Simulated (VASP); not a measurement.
# SrSiGe (P-6m2) in VASP: a series of runs

Runs on SrSiGe. Level: PBEsol. Tasks: single point.

Everything below comes from runs of VASP 6.6.1. Logs are shortened: lines on timing, memory, paths and dates and some standing lists are left out, and cuts for length are marked.

## 1. The cell of the first run

It takes space group P-6m2 (No. 187, hexagonal). The conventional cell has a = 4.297 Å, b = 4.297 Å, c = 4.084 Å, α = 90.00°, β = 90.00°, γ = 120.00°. Sr (site symmetry -6m2) has 6 Si at 3.21 Å and 6 Ge at 3.21 Å and 8 Sr at 4.08 to 4.30 Å within 4.3 Å. Within 3.3 Å of Si (site symmetry -6m2) lie 3 Ge at 2.48 Å and 6 Sr at 3.21 Å. Within 3.3 Å of Ge (site symmetry -6m2) lie 3 Si at 2.48 Å and 6 Sr at 3.21 Å.

## 2. Single point, PBEsol (strained)

INCAR reads:

```
SYSTEM = SrSiGe
PREC = Accurate ; ENCUT = 520
EDIFF = 1E-7 ; ISMEAR = 0
SIGMA = 0.1 ; LREAL = .False.
LASPH = .True. ; NELM = 80
ALGO = Normal ; ISIF = 2
LWAVE = .False. ; LCHARG = .True.
GGA = PS ; LELF = .True.
LVHAR = .True. ; NBANDS = 21
```

KPOINTS reads:

```
regular mesh
0
Gamma
  12 12 10
  0 0 0
```

POSCAR reads:

```
SrSiGe
1.0
    4.2967011025      0.0000000000      0.0000000000
   -2.1483505512      3.7210523072      0.0000000000
    0.0000000000      0.0000000000      4.0844654743
Sr Si Ge
1 1 1
Direct
    0.6666666700      0.3333333300      0.0000000000
    0.3333333300      0.6666666700      0.5000000000
    0.0000000000      0.0000000000      0.5000000000
```

Potentials or basis: VASP PAW PBE potentials, release 64 (Sr_sv, Si, Ge_d).

Launch:

```console
$ cat potpaw_PBE.64/Sr_sv/POTCAR potpaw_PBE.64/Si/POTCAR potpaw_PBE.64/Ge_d/POTCAR > POTCAR
$ mpirun -np 1 vasp_std > vasp.out
```

OUTCAR:

```text
SYSTEM = SrSiGe
   PREC = Accurate
   ENCUT = 520
   EDIFF = 1E-7
   ISMEAR = 0
   LREAL = .False.
   LASPH = .True.
   NELM = 80
   ISIF = 2
   GGA = PS

 ion  position               nearest neighbor table
   1  0.667  0.333  0.000-   2 3.21   2 3.21   3 3.21   3 3.21   2 3.21   2 3.21   3 3.21   3 3.21
                             3 3.21   3 3.21   2 3.21   2 3.21
   2  0.333  0.667  0.500-   3 2.48   3 2.48   3 2.48   1 3.21   1 3.21   1 3.21   1 3.21   1 3.21
                             1 3.21
   3  0.000  0.000  0.500-   2 2.48   2 2.48   2 2.48   1 3.21   1 3.21   1 3.21   1 3.21   1 3.21
                             1 3.21

  LATTYP: Found a hexagonal cell.
 ALAT       =     4.2967011025
 C/A-ratio  =     0.9506049820

  Lattice vectors:

 A1 = (   4.2967011025,   0.0000000000,   0.0000000000)
 A2 = (  -2.1483505512,   3.7210523072,   0.0000000000)
 A3 = (   0.0000000000,   0.0000000000,   4.0844654743)

Analysis of symmetry for initial positions (statically):
=====================================================================
 Subroutine PRICEL returns:
 Original cell was already a primitive cell.

 Routine SETGRP: Setting up the symmetry group for a
 hexagonal supercell.

 Subroutine GETGRP returns: Found 12 space group operations
 (whereof 12 operations were pure point group operations)
 out of a pool of 24 trial point group operations.

The static configuration has the point symmetry D_3h.

Analysis of symmetry for dynamics (positions and initial velocities):
=====================================================================
 Subroutine PRICEL returns:
 Original cell was already a primitive cell.

 Routine SETGRP: Setting up the symmetry group for a
 hexagonal supercell.

 Subroutine GETGRP returns: Found 12 space group operations
 (whereof 12 operations were pure point group operations)
 out of a pool of 24 trial point group operations.

The dynamic configuration has the point symmetry D_3h.

 Subroutine INISYM returns: Found 12 space group operations
 (whereof 12 operations are pure point group operations),
 and found     1 'primitive' translations

----------------------------------------------------------------------------------------

                                     Primitive cell

  volume of cell :      65.3035

  direct lattice vectors                    reciprocal lattice vectors
     4.296701103  0.000000000  0.000000000     0.232736692  0.134370592  0.000000000
    -2.148350551  3.721052307  0.000000000     0.000000000  0.268741183  0.000000000
     0.000000000  0.000000000  4.084465474     0.000000000  0.000000000  0.244830078

  length of vectors
     4.296701103  4.296701102  4.084465474     0.268741183  0.268741183  0.244830078

  position of ions in fractional coordinates (direct lattice)
     0.666666670  0.333333330  0.000000000
     0.333333330  0.666666670  0.500000000
     0.000000000  0.000000000  0.500000000

  ion indices of the primitive-cell ions
   primitive index   ion index
                 1           1
                 2           2
                 3           3

----------------------------------------------------------------------------------------

 KPOINTS: regular mesh

Automatic generation of k-mesh.
 Grid dimensions read from file:
 generate k-points for:   12   12   10

 Generating k-lattice:

  Cartesian coordinates                     Fractional coordinates (reciprocal lattice)
     0.019394724  0.011197549  0.000000000     0.083333333 -0.000000000  0.000000000
     0.000000000  0.022395099  0.000000000     0.000000000  0.083333333  0.000000000
     0.000000000  0.000000000  0.024483008     0.000000000  0.000000000  0.100000000

  Length of vectors
     0.022395099  0.022395099  0.024483008

  Shift w.r.t. Gamma in fractional coordinates (k-lattice)
     0.000000000  0.000000000  0.000000000

 Subroutine IBZKPT returns following result:
 ===========================================

 Found    114 irreducible k-points:

 Following reciprocal coordinates:
            Coordinates               Weight
  0.000000  0.000000  0.000000      1.000000
  0.083333  0.000000  0.000000      6.000000
  0.166667  0.000000  0.000000      6.000000
  0.250000  0.000000  0.000000      6.000000
  0.333333  0.000000  0.000000      6.000000
  0.416667 -0.000000  0.000000      6.000000
[... 16 lines left out ...]
  0.250000  0.000000  0.100000     12.000000
  0.333333  0.000000  0.100000     12.000000
 [... further k-points ...]
   k-points           NKPTS =    114   k-points in BZ     NKDIM =    114   number of bands    NBANDS=     21
   number of dos      NEDOS =    301   number of ions     NIONS =      3
   total plane-waves  NPLWV =  30720
   dimension x,y,z NGX =    32 NGY =   32 NGZ =   30
   dimension x,y,z NGXF=    64 NGYF=   64 NGZF=   60
   ions per type =               1   1   1
   NGX,Y,Z   is equivalent  to a cutoff of  12.38, 12.38, 12.21 a.u.
   NGXF,Y,Z  is equivalent  to a cutoff of  24.76, 24.76, 24.42 a.u.
 SYSTEM =  SrSiGe
   PREC   = accura    normal or accurate (medium, high low for compatibility)
   ISTART =      0    job   : 0-new  1-cont  2-samecut
   ICHARG =      2    charge: 1-file 2-atom 10-const
   ISPIN  =      1    spin polarized calculation?
   LNONCOLLINEAR =      F non collinear calculations
   LSORBIT =      F    spin-orbit coupling
   LASPH  =      T    aspherical Exc in radial PAW
   ENCUT  =  520.0 eV  38.22 Ry    6.18 a.u.   7.99  7.99  7.59*2*pi/ulx,y,z
   NELM   =     80;   NELMIN=  2; NELMDL= -5     # of ELM steps
   EDIFF  = 0.1E-06   stopping-criterion for ELM
   LREAL  =      F    real-space projection
   EDIFFG = 0.1E-05   stopping-criterion for IOM
   NSW    =      0    number of steps for IOM
   IBRION =     -1    ionic relax: 0-MD 1-quasi-New 2-CG
   NFREE  =      0    steps in history (QN), initial steepest desc. (CG)
   ISIF   =      2    stress and relaxation
   ISYM   =      2    0-nonsym 1-usesym 2-fastsym
   POTIM  = 0.5000    time-step for ionic-motion
   TEBEG  =    0.0;   TEEND  =   0.0 temperature during run
   PSTRESS=    0.0 pullay stress
   NELECT =      28.0000    total number of electrons
   NUPDOWN=      -1.0000    fix difference up-down
   EMIN   =  10.00;   EMAX   =-10.00  energy-range for DOS
   EFERMI =   0.00;   METHOD = LEGACY
   ISMEAR =     0;   SIGMA  =   0.10  broadening in eV -4-tet -1-fermi 0-gaus
   EFERMI_NEDOS =   21; number of points for ismear=-14 and -15
   IALGO  =     38    algorithm
   IMIX   =      4    mixing-type and parameters
     AMIX     =   0.40;   BMIX     =  1.00
     AMIX_MAG =   1.60;   BMIX_MAG =  1.00
  volume/ion in A,a.u.               =      21.77       146.90
  Fermi-wavevector in a.u.,A,eV,Ry     =   1.234475  2.332819 20.734290  1.523927
  Thomas-Fermi vector in A             =   2.369163
   LORBIT       =      0    0 simple, 1 ext, 2 COOP (PROOUT), +10 PAW based schemes
   GGA     = PS    functional components
   LHFCALC =     F    Hartree Fock is set to
   AEXX    =    0.0000 exact exchange contribution
   IVDW    =     0    specifies the selected vdW correction
   LEPSILON=     F    determine dielectric tensor
   LRPA    =     F    only Hartree local field effects (RPA)
 non-spin polarized calculation
 Gauss-broadening in eV      SIGMA  =   0.10
  energy-cutoff  :      520.00
  volume of cell :       65.30
 maximum number of plane-waves:      1800
 NGX is ok and might be reduce to    32
   NGX = 15   NGY = 15   NGZ = 15

 number of electron      28.0000003 magnetization

 Free energy of the ion-electron system (eV)
  ---------------------------------------------------
  ext. energy  EPLUGINS =         0.00000000
  ---------------------------------------------------
  free energy    TOTEN  =       -13.61572277 eV

  energy without entropy =      -13.61151591  energy(sigma->0) =      -13.61361934

 E-fermi :   5.4029     XC(G=0): -10.3292

 val. band max:        5.3993682631   @ k =   0.1667   0.0833   0.5000
 cond. band min:       5.4034068406   @ k =   0.3333   0.1667   0.0000
 fundamental gap:      0.0040385775
 Fermi energy:         5.4029178139

 k-point     1 :       0.0000    0.0000    0.0000
  band No.  band energies     occupation
      1     -29.2939      2.00000
      2     -19.0249      2.00000
      3     -19.0249      2.00000
      4     -18.9582      2.00000
      5     -18.9582      2.00000
      6     -18.9534      2.00000
[... 13 lines left out ...]
     20      10.0690      0.00000
     21      10.5114      0.00000

 k-point     2 :       0.0833    0.0000    0.0000
  band No.  band energies     occupation
      1     -29.2930      2.00000
      2     -19.0249      2.00000
      3     -19.0246      2.00000
      4     -18.9583      2.00000
      5     -18.9582      2.00000
      6     -18.9532      2.00000
[... 13 lines left out ...]
     20      10.2548      0.00000
     21      10.4002      0.00000

 k-point     3 :       0.1667    0.0000    0.0000
  band No.  band energies     occupation
      1     -29.2908      2.00000
      2     -19.0249      2.00000
      3     -19.0237      2.00000
      4     -18.9588      2.00000
      5     -18.9583      2.00000
      6     -18.9526      2.00000
[... 13 lines left out ...]
     20      10.4303      0.00000
     21      10.7750      0.00000
[... 457 lines left out ...]
 k-point    23 :       0.2500    0.0000    0.1000
  band No.  band energies     occupation
      1     -29.2867      2.00000
      2     -19.0249      2.00000
      3     -19.0225      2.00000
      4     -18.9595      2.00000
      5     -18.9586      2.00000
      6     -18.9515      2.00000
[... 13 lines left out ...]
     20      10.7212      0.00000
     21      11.0721      0.00000

 k-point    24 :       0.3333    0.0000    0.1000
  band No.  band energies     occupation
      1     -29.2837      2.00000
      2     -19.0249      2.00000
      3     -19.0213      2.00000
      4     -18.9600      2.00000
      5     -18.9587      2.00000
      6     -18.9507      2.00000
[... 13 lines left out ...]
     20      10.5407      0.00000
     21      11.7122      0.00000

 [... further k-points ...]

------------------------ aborting loop because EDIFF is reached ----------------------------------------

  FORCE on cell =-STRESS in cart. coord.  units (eV):
  Direction    XX          YY          ZZ          XY          YZ          ZX
  --------------------------------------------------------------------------------------
  -------------------------------------------------------------------------------------
  Total        0.7762966      0.7762966      2.8692898      0.0000000     -0.0000000      0.0000000
  in kB       19.0459280     19.0459280     70.3961396      0.0000000     -0.0000000      0.0000000
  external PRESSURE =      36.1626652 kB  Pullay stress =       0.0000000 kB

 VOLUME and BASIS-vectors are now :
 -----------------------------------------------------------------------------
  energy-cutoff  :      520.00
  volume of cell :       65.30
      direct lattice vectors                 reciprocal lattice vectors
     4.296701103  0.000000000  0.000000000     0.232736692  0.134370592  0.000000000
    -2.148350551  3.721052307  0.000000000     0.000000000  0.268741183  0.000000000
     0.000000000  0.000000000  4.084465474     0.000000000  0.000000000  0.244830078

 POSITION                                       TOTAL-FORCE (eV/Angst)
 -----------------------------------------------------------------------------------
      2.14835      1.24035      0.00000        -0.000000      0.000000      0.000000
     -0.00000      2.48070      2.04223         0.000000      0.000000      0.000000
      0.00000      0.00000      2.04223         0.000000      0.000000      0.000000
 -----------------------------------------------------------------------------------
    total drift:                               -0.000013      0.000008      0.000000

  FREE ENERGIE OF THE ION-ELECTRON SYSTEM (eV)
  ---------------------------------------------------
  free  energy   TOTEN  =       -13.6157227742 eV

  energy  without entropy=      -13.6115159119  energy(sigma->0) =      -13.61361934
```

Run time: 3.8 min. Hardware: 1 thread of AMD EPYC 7R43 (Zen 3), shared host; peak memory 0.27 GiB.

What came out:

```
Free energy            : -13.6157 eV
Pressure               : 3.6 GPa
Band gap on the k mesh : zero (bands 14 and 15 overlap by 1.24 eV)
```

Stress tensor (GPa, compression positive):
```
1.90 0.00 0.00
0.00 1.90 0.00
0.00 0.00 7.04
```

Caveat: the cell differs from its parent crystal (strained); the cell stands under pressure; the PAW data sets were made with another functional, which shifts forces and pressure a little.

## 3. Single point, PBEsol (strained)

INCAR reads:

```
  PREC = Accurate
  ENCUT = 520
  EDIFF = 1E-6
  ISMEAR = 0
  SIGMA = 0.1
  LREAL = False
  LASPH = True
  NELM = 100
  ALGO = Normal
  ISIF = 2
  LWAVE = False
  LCHARG = True
  GGA = PS
  LELF = True
  LVHAR = True
  NBANDS = 21
```

KPOINTS reads:

```
Automatic mesh
0
Gamma
  12 12 10
```

POSCAR reads:

```
SrSiGe
1.0
    4.4582814050      0.0000000000      0.0000000000
   -2.2291407025      3.8609849539      0.0000000000
    0.0000000000      0.0000000000      4.5252944638
Sr Si Ge
1 1 1
Direct
    0.6666666700      0.3333333300      0.0000000000
    0.3333333300      0.6666666700      0.5000000000
    0.0000000000      0.0000000000      0.5000000000
```

Potentials or basis: VASP PAW PBE potentials, release 64 (Sr_sv, Si, Ge_d).

Launch:

```console
$ cat potpaw_PBE.64/Sr_sv/POTCAR potpaw_PBE.64/Si/POTCAR potpaw_PBE.64/Ge_d/POTCAR > POTCAR
$ mpirun -np 1 vasp_std > vasp.out
```

OUTCAR:

```text
PREC = Accurate
   ENCUT = 520
   EDIFF = 1E-6
   ISMEAR = 0
   LREAL = False
   LASPH = True
   NELM = 100
   ISIF = 2
   GGA = PS

 ion  position               nearest neighbor table
   1  0.667  0.333  0.000-   2 3.43   2 3.43   3 3.43   3 3.43   2 3.43   2 3.43   3 3.43   3 3.43
                             3 3.43   3 3.43   2 3.43   2 3.43
   2  0.333  0.667  0.500-   3 2.57   3 2.57   3 2.57   1 3.43   1 3.43   1 3.43   1 3.43   1 3.43
                             1 3.43
   3  0.000  0.000  0.500-   2 2.57   2 2.57   2 2.57   1 3.43   1 3.43   1 3.43   1 3.43   1 3.43
                             1 3.43

  LATTYP: Found a hexagonal cell.
[... 775 lines left out ...]
  --------------------------------------------------------------------------------------
  -------------------------------------------------------------------------------------
  Total       -2.2914889     -2.2914889     -1.1424236     -0.0000000      0.0000000      0.0000000
  in kB      -47.1320039    -47.1320039    -23.4976982     -0.0000000      0.0000000      0.0000000
  external PRESSURE =     -39.2539020 kB  Pullay stress =       0.0000000 kB

 VOLUME and BASIS-vectors are now :
 -----------------------------------------------------------------------------
  energy-cutoff  :      520.00
  volume of cell :       77.90
      direct lattice vectors                 reciprocal lattice vectors
     4.458281405  0.000000000  0.000000000     0.224301678  0.129500634  0.000000000
    -2.229140703  3.860984954  0.000000000     0.000000000  0.259001268  0.000000000
     0.000000000  0.000000000  4.525294464     0.000000000  0.000000000  0.220980095

 POSITION                                       TOTAL-FORCE (eV/Angst)
 -----------------------------------------------------------------------------------
      2.22914      1.28699      0.00000        -0.000000      0.000000      0.000000
     -0.00000      2.57399      2.26265         0.000000      0.000000      0.000000
      0.00000      0.00000      2.26265        -0.000000      0.000000      0.000000
 -----------------------------------------------------------------------------------
    total drift:                               -0.000017      0.000010      0.000000

  FREE ENERGIE OF THE ION-ELECTRON SYSTEM (eV)
  ---------------------------------------------------
  free  energy   TOTEN  =       -13.6354527065 eV

  energy  without entropy=      -13.6267611800  energy(sigma->0) =      -13.63110694
```

OSZICAR:

```text
N       E                     dE             d eps       ncg     rms          rms(c)
DAV:   1     0.207399946116E+03    0.20740E+03   -0.13622E+04  5574   0.221E+03
DAV:   2     0.139776434024E+02   -0.19342E+03   -0.18594E+03  5083   0.588E+02
DAV:   3    -0.115704296951E+02   -0.25548E+02   -0.25258E+02  5804   0.122E+02
DAV:   4    -0.137082572926E+02   -0.21378E+01   -0.21310E+01  8879   0.286E+01
DAV:   5    -0.137345543874E+02   -0.26297E-01   -0.26283E-01  5882   0.287E+00    0.156E+01
DAV:   6    -0.136628068238E+02    0.71748E-01   -0.83489E-02  7666   0.254E+00    0.910E+00
DAV:   7    -0.136351866154E+02    0.27620E-01   -0.10358E-01  6663   0.260E+00    0.474E-01
DAV:   8    -0.136353537637E+02   -0.16715E-03   -0.12204E-02  6726   0.692E-01    0.252E-01
DAV:   9    -0.136354212164E+02   -0.67453E-04   -0.51492E-04  6862   0.115E-01    0.142E-01
DAV:  10    -0.136354524505E+02   -0.31234E-04   -0.82398E-05  6326   0.713E-02    0.135E-02
DAV:  11    -0.136354527065E+02   -0.25601E-06   -0.63947E-06  4998   0.132E-02
   1 F= -.13635453E+02 E0= -.13631107E+02  d E =-.869153E-02
```

It took 4.7 min on 1 thread of AMD EPYC 7R43 (Zen 3), shared host; peak memory 0.3 GiB.

Results:

```yaml
Free_energy: -13.6355 eV
Pressure: -3.9 GPa
Band_gap_on_the_k_mesh: zero (bands 14 and 15 overlap by 1.26 eV)
```

Stress tensor (GPa, compression positive):
```
-4.71  0.00  0.00
 0.00 -4.71  0.00
 0.00  0.00 -2.35
```

Caveat: the cell differs from its parent crystal (strained); the cell stands under tension; the PAW data sets were made with another functional, which shifts forces and pressure a little.
